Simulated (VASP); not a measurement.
# AlGaN2 (P3m1): formation energy of the defect Ga_i (6-fold void), part 2 of 8

Wanted: what the defect Ga_i (6-fold void) costs in AlGaN2 (P3m1) and how the lattice relaxes round it. The start is a computed cell from the Materials Project.

VASP 6.6.1, plane waves and PAW; the level of theory is named at each step.

So far. Step 2 (Relaxing the host crystal): The run ended after 4 ionic steps, 0.012 eV below its first step, once forces and stress met EDIFFG = -0.02. The relaxed cell has a = 3.165, c = 5.125 Å (conventional setting).

## Step 3: The host's dielectric tensor, for the charge correction

Level of this step: PBEsol; plane waves and PAW (Al, Ga, N) (VASP).

Charged cells interact with their images through the host's screening, so the correction needs its dielectric constant.

INCAR

```
SYSTEM = AlGaN2
PREC = Accurate
ENCUT = 400
EDIFF = 1E-08
NELM = 120
ISMEAR = 0
SIGMA = 0.05
LREAL = .FALSE.
ALGO = Normal
GGA = PS
NBANDS = 14
LWAVE = .FALSE.
LCHARG = .FALSE.
LASPH = .TRUE.
LEPSILON = .TRUE.
IBRION = 8
NSW = 1
```

POSCAR

```
AlGaN2
1.0
    3.1645860233      0.0000000000      0.0000000000
   -1.5822930117      2.7406119562      0.0000000000
    0.0000000000      0.0000000000      5.1250219753
Al Ga N
1 1 2
Direct
    0.0000000000      0.0000000000      0.9993416620
    0.6666666700      0.3333333300      0.4971542328
    0.6666666700      0.3333333300      0.1099805412
    0.0000000000      0.0000000000      0.6299235739
```

KPOINTS

```
Automatic mesh
0
Gamma
6 6 3
0 0 0
```

PAW data sets: Al, Ga and N (PBE family, release 64).

Command:

```
$ export OMP_NUM_THREADS=5
$ mpirun -np 1 vasp_std
```

Output:

```text
[banner, memory and clock lines left out]
running    1 mpi-ranks, on    1 nodes
 distrk:  each k-point on    1 cores,    1 groups
 distr:  one band on    1 cores,    1 groups
 Offloading initialized ...    1 GPUs detected
 POSCAR found type information on POSCAR AlGaN
 POSCAR found :  3 types and       4 ions
 [... a notice as in an earlier step ...]

 LDA part: xc-table for (Slater+PW92), standard interpolation
 POSCAR, INCAR and KPOINTS ok, starting setup
 FFT: planning ... GRIDC
 FFT: planning ... GRID_SOFT
 FFT: planning ... GRID
 WAVECAR not read
 entering main loop
       N       E                     dE             d eps       ncg     rms          rms(c)
DAV:   1     0.309451639797E+02    0.30945E+02   -0.61479E+03   500   0.790E+02
DAV:   2    -0.299680449360E+02   -0.60913E+02   -0.56133E+02   670   0.170E+02
DAV:   3    -0.327882303939E+02   -0.28202E+01   -0.28091E+01   620   0.376E+01
DAV:   4    -0.328082901206E+02   -0.20060E-01   -0.20055E-01   584   0.371E+00
DAV:   5    -0.328085514240E+02   -0.26130E-03   -0.26130E-03   620   0.405E-01    0.121E+01
DAV:   6    -0.287782312614E+02    0.40303E+01   -0.11000E+01   566   0.236E+01    0.487E+00
DAV:   7    -0.287382521076E+02    0.39979E-01   -0.65465E-01   560   0.558E+00    0.304E+00
DAV:   8    -0.286836199527E+02    0.54632E-01   -0.81090E-02   632   0.246E+00    0.415E-01
DAV:   9    -0.286793626709E+02    0.42573E-02   -0.12350E-02   608   0.806E-01    0.206E-01
DAV:  10    -0.286796002369E+02   -0.23757E-03   -0.11665E-03   584   0.254E-01    0.597E-02
DAV:  11    -0.286795955784E+02    0.46584E-05   -0.66041E-05   632   0.764E-02    0.201E-02
DAV:  12    -0.286795954280E+02    0.15047E-06   -0.10953E-05   590   0.279E-02    0.903E-03
DAV:  13    -0.286795954577E+02   -0.29742E-07   -0.10529E-06   614   0.925E-03    0.384E-03
DAV:  14    -0.286795953607E+02    0.97056E-07   -0.25587E-07   614   0.454E-03    0.934E-04
DAV:  15    -0.286795953482E+02    0.12449E-07   -0.39662E-08   566   0.165E-03    0.397E-04
DAV:  16    -0.286795953388E+02    0.93617E-08   -0.21100E-09   316   0.409E-04
 LRF_COMMUTATOR internal error: the vector H(1)-e(1) S(1) |phi(0)> is not orthogonal to |phi(0)>
   (1.6965870314879228E-004,1.7714996136675154E-014)
 LRF_COMMUTATOR internal error: the vector H(1)-e(1) S(1) |phi(0)> is not orthogonal to |phi(0)>
   (1.6965870314879228E-004,1.7714996136675154E-014)
 LRF_COMMUTATOR internal error: the vector H(1)-e(1) S(1) |phi(0)> is not orthogonal to |phi(0)>
   (1.6965870314879228E-004,1.7714996136675154E-014)
   1 F= -.28679595E+02 E0= -.28679595E+02  d E =-.589310E-15
 Linear response reoptimize wavefunctions to high precision
DAV:   1    -0.286795953386E+02    0.26540E-09   -0.89326E-10   424   0.270E-04
DAV:   2    -0.286795953386E+02   -0.14893E-10   -0.14808E-10   304   0.113E-04
 Linear response G [H, r] |phi>, progress :
  Direction:   1
       N       E                     dE             d eps       ncg     rms
RMM:   1    -0.693969014114E+02   -0.69397E+02    0.23183E+01  1155   0.709E+01
RMM:   2    -0.599661831417E+02    0.94307E+01   -0.46550E+00   818   0.156E+01
RMM:   3    -0.600074528045E+02   -0.41270E-01   -0.17438E-02   865   0.162E+00
RMM:   4    -0.600116696426E+02   -0.42168E-02    0.81147E-04   916   0.250E-01
RMM:   5    -0.600118324099E+02   -0.16277E-03    0.42782E-04   894   0.446E-02
RMM:   6    -0.600118699638E+02   -0.37554E-04    0.10059E-04   933   0.800E-03
RMM:   7    -0.600118771627E+02   -0.71989E-05    0.29597E-05   914   0.164E-03
RMM:   8    -0.600118789063E+02   -0.17436E-05    0.76298E-06   887   0.456E-04
RMM:   9    -0.600118789724E+02   -0.66080E-07   -0.33155E-05   716   0.264E-04
RMM:  10    -0.600118792376E+02   -0.26522E-06    0.28765E-05   629   0.241E-04
RMM:  11    -0.600118790753E+02    0.16228E-06    0.22829E-05   600   0.242E-04
RMM:  12    -0.600118791940E+02   -0.11874E-06    0.20266E-05   589   0.246E-04
 Linear response G [H, r] |phi>, progress :
  Direction:   2
       N       E                     dE             d eps       ncg     rms
RMM:   1    -0.666648149342E+02   -0.66665E+02    0.39605E+01  1135   0.707E+01
RMM:   2    -0.616952016060E+02    0.49696E+01   -0.40714E+00   807   0.148E+01
RMM:   3    -0.617358529214E+02   -0.40651E-01   -0.43696E-02   861   0.155E+00
RMM:   4    -0.617369860376E+02   -0.11331E-02   -0.10143E-03   904   0.240E-01
RMM:   5    -0.617370025397E+02   -0.16502E-04   -0.84244E-06   908   0.423E-02
RMM:   6    -0.617370047527E+02   -0.22129E-05    0.13480E-05   927   0.779E-03
RMM:   7    -0.617370049881E+02   -0.23542E-06    0.12692E-05   921   0.166E-03
RMM:   8    -0.617370050081E+02   -0.19965E-07    0.13672E-05   852   0.536E-04
RMM:   9    -0.617370048809E+02    0.12719E-06    0.12822E-05   700   0.353E-04
RMM:  10    -0.617370048767E+02    0.41943E-08    0.11827E-05   619   0.328E-04
RMM:  11    -0.617370048516E+02    0.25099E-07    0.19405E-05   595   0.332E-04
RMM:  12    -0.617370048719E+02   -0.20345E-07    0.20383E-05   581   0.332E-04
 Linear response G [H, r] |phi>, progress :
  Direction:   3
       N       E                     dE             d eps       ncg     rms
RMM:   1    -0.674839616142E+02   -0.67484E+02    0.35578E+01  1112   0.701E+01
RMM:   2    -0.607757245545E+02    0.67082E+01   -0.46055E+00   806   0.152E+01
RMM:   3    -0.608113683125E+02   -0.35644E-01   -0.48314E-02   860   0.150E+00
RMM:   4    -0.608123673067E+02   -0.99899E-03   -0.10361E-03   905   0.234E-01
RMM:   5    -0.608123932068E+02   -0.25900E-04   -0.28570E-05   898   0.396E-02
RMM:   6    -0.608123950528E+02   -0.18460E-05   -0.11370E-06   934   0.744E-03
RMM:   7    -0.608123950899E+02   -0.37076E-07   -0.11349E-07   902   0.158E-03
RMM:   8    -0.608123951154E+02   -0.25492E-07   -0.71256E-07   844   0.515E-04
RMM:   9    -0.608123950643E+02    0.51040E-07   -0.71891E-07   686   0.335E-04
RMM:  10    -0.608123950633E+02    0.10853E-08    0.87546E-07   616   0.312E-04
RMM:  11    -0.608123950628E+02    0.45311E-09    0.25498E-06   594   0.312E-04
RMM:  12    -0.608123950643E+02   -0.14608E-08   -0.32072E-06   567   0.321E-04
 Linear response to external field (no local field effect), progress :
  Direction:   1
       N       E                     dE             d eps       ncg     rms          rms(c)
RMM:   1    -0.499265971363E+00   -0.49927E+00   -0.20885E+00   980   0.324E+00
RMM:   2    -0.521237502152E+00   -0.21972E-01   -0.85815E-03   817   0.481E-01
RMM:   3    -0.521407656873E+00   -0.17015E-03   -0.19928E-04   861   0.589E-02
RMM:   4    -0.521413898794E+00   -0.62419E-05   -0.77681E-06   878   0.102E-02
RMM:   5    -0.521414118513E+00   -0.21972E-06   -0.32395E-07   872   0.192E-03
[...]
Linear response progress:
  Degree of freedom:   3/  8
       N       E                     dE             d eps       ncg     rms          rms(c)
RMM:   1    -0.809620388856E-02   -0.80962E-02   -0.29362E-03  3210   0.848E-01
RMM:   2    -0.781939630662E-02    0.27681E-03   -0.72776E-04  2677   0.170E-01    0.101E-01
RMM:   3    -0.765434094480E-02    0.16506E-03   -0.84679E-05  2750   0.295E-02    0.590E-02
RMM:   4    -0.750708456519E-02    0.14726E-03   -0.11197E-04  2604   0.343E-02    0.422E-03
RMM:   5    -0.749857336808E-02    0.85112E-05   -0.71810E-06  2844   0.517E-03    0.663E-04
RMM:   6    -0.749737037358E-02    0.12030E-05   -0.13475E-06  2923   0.683E-04    0.293E-04
RMM:   7    -0.749755029263E-02   -0.17992E-06    0.24225E-07  2941   0.343E-04    0.705E-05
RMM:   8    -0.749749005671E-02    0.60236E-07    0.54392E-08  2971   0.770E-05    0.231E-05
RMM:   9    -0.749747138030E-02    0.18676E-07    0.35476E-08  2969   0.274E-05    0.247E-06
RMM:  10    -0.749747155044E-02   -0.17014E-09    0.31737E-08  2937   0.716E-06    0.110E-06
 first order change of Fermi-energy   0.19715E-05
 force on displaced ion       2 direction 1 : -15.281   0.002  -0.000
 Born effective charge ion    2 direction 1 :   2.684  -0.000  -0.000
 Linear response progress:
  Degree of freedom:   4/  8
       N       E                     dE             d eps       ncg     rms          rms(c)
RMM:   1    -0.169236039586E-01   -0.16924E-01    0.19050E-02  1252   0.111E+00
RMM:   2    -0.147336251328E-01    0.21900E-02   -0.13917E-03   785   0.292E-01    0.121E-01
RMM:   3    -0.142793410565E-01    0.45428E-03   -0.17299E-04   845   0.768E-02    0.703E-02
RMM:   4    -0.139158394940E-01    0.36350E-03   -0.25282E-04   892   0.837E-02    0.121E-02
RMM:   5    -0.138972480221E-01    0.18591E-04   -0.88757E-06   879   0.186E-02    0.700E-03
RMM:   6    -0.139031865158E-01   -0.59385E-05   -0.22841E-07   868   0.376E-03    0.126E-03
RMM:   7    -0.139046404744E-01   -0.14540E-05   -0.83319E-08   876   0.122E-03    0.297E-04
RMM:   8    -0.139048260568E-01   -0.18558E-06   -0.33590E-11   889   0.325E-04    0.728E-05
RMM:   9    -0.139048459303E-01   -0.19873E-07   -0.42614E-10   894   0.764E-05    0.369E-05
RMM:  10    -0.139048171842E-01    0.28746E-07   -0.77671E-09   898   0.334E-05    0.747E-06
RMM:  11    -0.139048180639E-01   -0.87963E-09   -0.24667E-09   916   0.110E-05    0.201E-06
 first order change of Fermi-energy  -0.33020E+00
 force on displaced ion       2 direction 3 :  -0.000   0.000 -21.171
 Born effective charge ion    2 direction 3 :   0.000  -0.000   2.692
 Linear response progress:
  Degree of freedom:   5/  8
       N       E                     dE             d eps       ncg     rms          rms(c)
RMM:   1    -0.231190463764E+00   -0.23119E+00    0.22683E-01  3054   0.309E+00
RMM:   2    -0.232946572254E+00   -0.17561E-02   -0.39557E-03  2509   0.438E-01    0.162E-01
RMM:   3    -0.233807591536E+00   -0.86102E-03   -0.71624E-04  2393   0.174E-01    0.839E-02
RMM:   4    -0.235481220809E+00   -0.16736E-02   -0.70119E-04  2415   0.158E-01    0.208E-02
RMM:   5    -0.235448801583E+00    0.32419E-04   -0.23601E-05  2811   0.330E-02    0.228E-03
RMM:   6    -0.235469402746E+00   -0.20601E-04   -0.11617E-06  2940   0.373E-03    0.110E-03
RMM:   7    -0.235466234789E+00    0.31680E-05   -0.83815E-07  2945   0.115E-03    0.988E-05
RMM:   8    -0.235467043223E+00   -0.80843E-06   -0.32665E-07  3025   0.190E-04    0.478E-05
RMM:   9    -0.235466839974E+00    0.20325E-06   -0.21084E-08  2979   0.588E-05    0.920E-06
RMM:  10    -0.235466915008E+00   -0.75034E-07    0.25251E-08  3049   0.230E-05    0.355E-06
RMM:  11    -0.235466909040E+00    0.59684E-08    0.11465E-08  2917   0.131E-05    0.131E-06
 first order change of Fermi-energy  -0.13891E-04
 force on displaced ion       3 direction 1 : -14.149   0.002   0.000
 Born effective charge ion    3 direction 1 :  -2.488  -0.000   0.000
 Linear response progress:
  Degree of freedom:   6/  8
       N       E                     dE             d eps       ncg     rms          rms(c)
RMM:   1    -0.244091762779E+00   -0.24409E+00    0.20269E-01   916   0.306E+00
RMM:   2    -0.243911173654E+00    0.18059E-03   -0.37617E-03   757   0.429E-01    0.174E-01
RMM:   3    -0.244340478393E+00   -0.42930E-03   -0.12397E-03   756   0.196E-01    0.862E-02
RMM:   4    -0.245366865658E+00   -0.10264E-02   -0.62110E-04   774   0.127E-01    0.256E-02
RMM:   5    -0.245466908451E+00   -0.10004E-03   -0.23848E-05   815   0.291E-02    0.461E-03
RMM:   6    -0.245504535141E+00   -0.37627E-04   -0.12491E-06   865   0.605E-03    0.214E-03
RMM:   7    -0.245497691094E+00    0.68440E-05   -0.78629E-08   875   0.181E-03    0.760E-04
RMM:   8    -0.245494914820E+00    0.27763E-05   -0.73101E-09   866   0.512E-04    0.249E-04
RMM:   9    -0.245494417882E+00    0.49694E-06   -0.18135E-10   855   0.235E-04    0.603E-05
RMM:  10    -0.245494944386E+00   -0.52650E-06    0.20539E-11   880   0.113E-04    0.137E-05
RMM:  11    -0.245494949941E+00   -0.55551E-08    0.58869E-09   889   0.363E-05    0.480E-06
 first order change of Fermi-energy  -0.16084E+01
 force on displaced ion       3 direction 3 :  -0.000  -0.000 -18.054
 Born effective charge ion    3 direction 3 :  -0.000  -0.000  -2.760
 Linear response progress:
  Degree of freedom:   7/  8
       N       E                     dE             d eps       ncg     rms          rms(c)
RMM:   1    -0.226925188281E+00   -0.22693E+00    0.19056E-01  3048   0.306E+00
RMM:   2    -0.228629592550E+00   -0.17044E-02   -0.42963E-03  2537   0.430E-01    0.156E-01
RMM:   3    -0.229486108394E+00   -0.85652E-03   -0.48815E-04  2466   0.144E-01    0.834E-02
RMM:   4    -0.230800376125E+00   -0.13143E-02   -0.40936E-04  2432   0.125E-01    0.201E-02
RMM:   5    -0.230768336616E+00    0.32040E-04   -0.13744E-05  2881   0.259E-02    0.191E-03
RMM:   6    -0.230771282535E+00   -0.29459E-05    0.39902E-07  2929   0.288E-03    0.855E-04
RMM:   7    -0.230766847784E+00    0.44348E-05   -0.11468E-06  2947   0.966E-04    0.800E-05
RMM:   8    -0.230767406441E+00   -0.55866E-06   -0.13671E-07  2994   0.146E-04    0.465E-05
RMM:   9    -0.230767360126E+00    0.46315E-07    0.10395E-07  2978   0.576E-05    0.722E-06
RMM:  10    -0.230767383429E+00   -0.23304E-07    0.46570E-09  3069   0.212E-05    0.246E-06
RMM:  11    -0.230767389362E+00   -0.59328E-08    0.16091E-08  2893   0.141E-05    0.473E-07
 first order change of Fermi-energy  -0.21223E-04
 force on displaced ion       4 direction 1 : -15.485  -0.000  -0.000
 Born effective charge ion    4 direction 1 :  -2.759   0.000   0.000
 Linear response progress:
  Degree of freedom:   8/  8
       N       E                     dE             d eps       ncg     rms          rms(c)
RMM:   1    -0.247298164588E+00   -0.24730E+00    0.22536E-01   896   0.309E+00
RMM:   2    -0.247496143160E+00   -0.19798E-03   -0.39056E-03   750   0.437E-01    0.172E-01
RMM:   3    -0.247872558757E+00   -0.37642E-03   -0.14471E-03   772   0.202E-01    0.878E-02
RMM:   4    -0.248897352736E+00   -0.10248E-02   -0.60261E-04   801   0.124E-01    0.285E-02
RMM:   5    -0.249045643625E+00   -0.14829E-03   -0.11030E-05   831   0.215E-02    0.120E-02
RMM:   6    -0.249127301313E+00   -0.81658E-04   -0.24277E-06   855   0.102E-02    0.214E-03
RMM:   7    -0.249126066308E+00    0.12350E-05   -0.18752E-07   869   0.256E-03    0.649E-04
RMM:   8    -0.249122849829E+00    0.32165E-05   -0.78200E-09   867   0.596E-04    0.386E-04
RMM:   9    -0.249121415401E+00    0.14344E-05   -0.10328E-09   882   0.364E-04    0.912E-05
RMM:  10    -0.249121970934E+00   -0.55553E-06    0.13104E-09   879   0.113E-04    0.147E-05
RMM:  11    -0.249121981003E+00   -0.10069E-07    0.84666E-09   911   0.254E-05    0.826E-06
RMM:  12    -0.249122002020E+00   -0.21017E-07    0.18416E-08   895   0.209E-05    0.107E-06
RMM:  13    -0.249121995460E+00    0.65600E-08    0.19746E-08   724   0.143E-05    0.535E-07
 first order change of Fermi-energy   0.19512E+01
 force on displaced ion       4 direction 3 :   0.000  -0.000 -20.307
 Born effective charge ion    4 direction 3 :   0.000  -0.000  -2.768
 Born effective charges drift removed
 Linear response finished
```

It took 6.8 min on 1 × NVIDIA H100 80GB HBM3, 81559 MiB with 1 MPI rank of AMD EPYC 7R13 (Zen 3), card shared with another run, shared host; peak memory 1.7 GiB.

[end of part 2 of 8]

[Lines on the potential files, build, host, timing and source positions are cut from VASP's logs without a mark.]

[Logs are printed without paths, hosts, clocks, repeated set-up lines and the standing remarks that a program may print on its own settings, such as how far it seeks lower states.]

[Hosts, paths, dates, database ids (printed as entryN), source tags and the programs' standing remarks are cut or masked in the printed files.]

[In band tables of VASP the shares of atoms and orbitals are scaled to a sum of 1 inside the atoms' spheres.]

[Runs that stopped without an error message from VASP are left out.]
